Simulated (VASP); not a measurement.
# What goes wrong when the gap of CuBiSeO is computed with a bad input, part 2 of 2

Some runs for the gap of CuBiSeO get a fault in the input on purpose. Which of them show, and how? The starting structure is a cell with measured lattice constants from the literature and the atomic positions of a computed structure of the Materials Project. Cell and atoms stay as given unless a step says otherwise.

VASP 6.6.1.

Results so far: reference 0.140 eV; a cutoff far too low 0.177 eV.

## (5) Bands with a fixed density without a density file

Level of this step: LDA; plane waves and PAW (Bi_d, Se, Cu, O) (VASP).

A slip made on purpose: a fixed density without a density file. Against step 2 the input has ICHARG = 11 (also changed: NELM).

The input, INCAR:

```
SYSTEM = CuBiSeO
PREC = Accurate
ENCUT = 460
EDIFF = 1E-06
NELM = 60
ISMEAR = 0
SIGMA = 0.03
LREAL = .FALSE.
ALGO = Normal
GGA = CA
NBANDS = 59
LORBIT = 11
LWAVE = .FALSE.
LCHARG = .FALSE.
KPAR = 4
ICHARG = 11
```

The input, POSCAR:

```
CuBiSeO
1.0
    3.9221000000      0.0000000000      0.0000000000
    0.0000000000      3.9221000000      0.0000000000
    0.0000000000      0.0000000000      8.9133000000
Bi Se Cu O
2 2 2 2
Direct
    0.5000000000      0.0000000000      0.1398210000
    0.0000000000      0.5000000000      0.8601790000
    0.0000000000      0.5000000000      0.3271760000
    0.5000000000      0.0000000000      0.6728240000
    0.5000000000      0.5000000000      0.5000000000
    0.0000000000      0.0000000000      0.5000000000
    0.0000000000      0.0000000000      0.0000000000
    0.5000000000      0.5000000000      0.0000000000
```

The input, KPOINTS:

```
Automatic mesh
0
Gamma
6 6 4
0 0 0
```

The input, KPOINTS_OPT:

```
Line mode
8
Line-mode
Reciprocal
  0.00000000   0.00000000   0.00000000 GAMMA
  0.00000000   0.50000000   0.00000000 X

  0.00000000   0.50000000   0.00000000 X
  0.50000000   0.50000000   0.00000000 M

  0.50000000   0.50000000   0.00000000 M
  0.00000000   0.00000000   0.00000000 GAMMA

  0.00000000   0.00000000   0.00000000 GAMMA
  0.00000000   0.00000000   0.50000000 Z

  0.00000000   0.00000000   0.50000000 Z
  0.00000000   0.50000000   0.50000000 R

  0.00000000   0.50000000   0.50000000 R
  0.50000000   0.50000000   0.50000000 A

  0.50000000   0.50000000   0.50000000 A
  0.00000000   0.00000000   0.50000000 Z

  0.00000000   0.50000000   0.00000000 X
  0.00000000   0.50000000   0.50000000 R

  0.50000000   0.50000000   0.00000000 M
  0.50000000   0.50000000   0.50000000 A
```

Potentials, in the order of the species: Bi_d, Se, Cu and O (LDA family, release 64).

On the command line:

```console
$ mpirun -np 4 vasp_std
```

Output:

```text
[banner, memory and clock lines left out]
running    4 mpi-ranks, on    1 nodes
[...]
LDA part: xc-table for (Slater(with rela. corr.)+CA(PZ))
 , standard interpolation
 POSCAR, INCAR and KPOINTS ok, starting setup
[...]
WARNING: CHGCAR is incomplete
|                                                                             |
|     EEEEEEE  RRRRRR   RRRRRR   OOOOOOO  RRRRRR      ###     ###     ###     |
|     E        R     R  R     R  O     O  R     R     ###     ###     ###     |
|     E        R     R  R     R  O     O  R     R     ###     ###     ###     |
|     EEEEE    RRRRRR   RRRRRR   O     O  RRRRRR       #       #       #      |
|     E        R   R    R   R    O     O  R   R                               |
|     E        R    R   R    R   O     O  R    R      ###     ###     ###     |
|     EEEEEEE  R     R  R     R  OOOOOOO  R     R     ###     ###     ###     |
|                                                                             |
|     ERROR: charge density could not be read from file CHGCAR for            |
|     ICHARG>10                                                               |
|                                                                             |
|       ---->  I REFUSE TO CONTINUE WITH THIS SICK JOB ... BYE!!! <----       |
|                                                                             |

1
1
1
1
```

The job ended after 5.2 s (4 MPI ranks of AMD EPYC 7R43, shared host).

VASP stopped with this message: “ERROR: charge density could not be read from file CHGCAR for ICHARG>10”.

## (6) Bands with a k mesh far too coarse and no band path

A slip made on purpose: a k mesh far too coarse and no band path. Against step 2 the input has a 1×1×1 mesh and no band path (also changed: NELM, NBANDS, NCORE and KPAR).

INCAR, as its differences from that of step 5:

```diff
@@ -10,3 +10,3 @@
 GGA = CA
-NBANDS = 59
+NBANDS = 47
 LORBIT = 11
@@ -14,3 +14,2 @@
 LCHARG = .FALSE.
-KPAR = 4
-ICHARG = 11
+NCORE = 4
```

POSCAR is that of step 5.

The input, KPOINTS:

```
Automatic mesh
0
Gamma
1 1 1
0 0 0
```

On the command line:

```console
$ mpirun -np 4 vasp_std
```

Output:

```text
[banner, memory and clock lines left out]
running    4 mpi-ranks, on    1 nodes
[...]
LDA part: xc-table for (Slater(with rela. corr.)+CA(PZ))
 , standard interpolation
 POSCAR, INCAR and KPOINTS ok, starting setup
[...]
entering main loop
       N       E                     dE             d eps       ncg     rms          rms(c)
DAV:   1     0.882656520451E+03    0.88266E+03   -0.32970E+04    94   0.191E+03
DAV:   2     0.122773627220E+03   -0.75988E+03   -0.72901E+03    94   0.518E+02
DAV:   3    -0.295362304360E+02   -0.15231E+03   -0.14722E+03   132   0.235E+02
DAV:   4    -0.403438644012E+02   -0.10808E+02   -0.10744E+02   133   0.666E+01
[...]
DAV:  13    -0.330145347365E+02    0.11160E-04   -0.68260E-05   133   0.563E-02    0.168E-02
DAV:  14    -0.330145334871E+02    0.12494E-05   -0.25065E-05   148   0.251E-02    0.575E-03
DAV:  15    -0.330145334400E+02    0.47073E-07   -0.28431E-06   101   0.224E-02
   1 F= -.33014533E+02 E0= -.33014533E+02  d E =-.262318E-18
```

Wall time 2.6 s (4 MPI ranks); peak memory 0.38 GiB.

Parts of OUTCAR (step 6):

```text
  Total       16.0436296     16.0436296     -7.7784411      0.0000000      0.0000000      0.0000000
  in kB      187.4724088    187.4724088    -90.8923431      0.0000000      0.0000000      0.0000000
  external PRESSURE =      94.6841581 kB  Pullay stress =       0.0000000 kB

 POSITION                                       TOTAL-FORCE (eV/Angst)
 -----------------------------------------------------------------------------------
      1.96105      0.00000      1.24627        -0.000000     -0.000000     -0.936014
      0.00000      1.96105      7.66703         0.000000     -0.000000      0.936014
      0.00000      1.96105      2.91622         0.000000      0.000000     -3.149558
      1.96105      0.00000      5.99708         0.000000      0.000000      3.149558
      1.96105      1.96105      4.45665         0.000000      0.000000      0.000000
      0.00000      0.00000      4.45665         0.000000     -0.000000      0.000000
      0.00000      0.00000      0.00000         0.000000     -0.000000      0.000000
      1.96105      1.96105      0.00000         0.000000      0.000000      0.000000
 -----------------------------------------------------------------------------------
    total drift:                                0.000000      0.000000      0.000000

  FREE ENERGIE OF THE ION-ELECTRON SYSTEM (eV)
  ---------------------------------------------------
  free  energy   TOTEN  =       -33.0145334400 eV

  energy  without entropy=      -33.0145334400  energy(sigma->0) =      -33.01453344

[... 1 part as in an earlier step ...]

[... 2 further parts left out ...]
[key lines of the parts left out:]
E-fermi :   6.7477
```

With a k mesh far too coarse and no band path the gap is 0.963 eV, +0.823 eV from the reference, read on the mesh alone.

## (7) The runs compared

| run | ended | gap (eV) | change (eV) | core minutes |
| --- | --- | --- | --- | --- |
| reference | converged | 0.14 | - | 13.8 |
| a cutoff far too low | converged | 0.177 | 0.037 | 2.2 |
| no empty bands | converged | - | - | 3.6 |
| a fixed density without a density file | stopped by VASP | - | - | 0.347 |
| a k mesh far too coarse and no band path | converged | 0.963 | 0.823 | 0.173 |

Core minutes are wall time times ranks of the run shown, on a shared host.

## (8) Outcome

```json
{
  "reference gap": "0.140 eV",
  "gap with a cutoff far too low": "0.177 eV",
  "gap with a k mesh far too coarse and no band path": "0.963 eV",
  "run with no empty bands": "converged",
  "run with a fixed density without a density file": "stopped by VASP"
}
```

VASP stopped by itself in the run with a fixed density without a density file. The run without empty bands converged, and still can't show a gap. Finished, but with signs in the output that stand out against the reference: a cutoff far too low, with the gap changed by +0.04 eV (signs: a stress of up to 212.0 GPa and forces of up to 0.55 eV/Å); a k mesh far too coarse and no band path, with the gap changed by +0.82 eV (signs: a stress of up to 18.7 GPa and forces of up to 3.15 eV/Å). Further runs on this material are not shown.

[Lines on the potential files, build, host, timing and source positions are cut from VASP's logs without a mark.]

[Logs are printed without paths, hosts, clocks, repeated set-up lines and the standing remarks that a program may print on its own settings, such as how far it seeks lower states.]

[Hosts, paths, dates, database ids (printed as entryN), source tags and the programs' standing remarks are cut or masked in the printed files.]
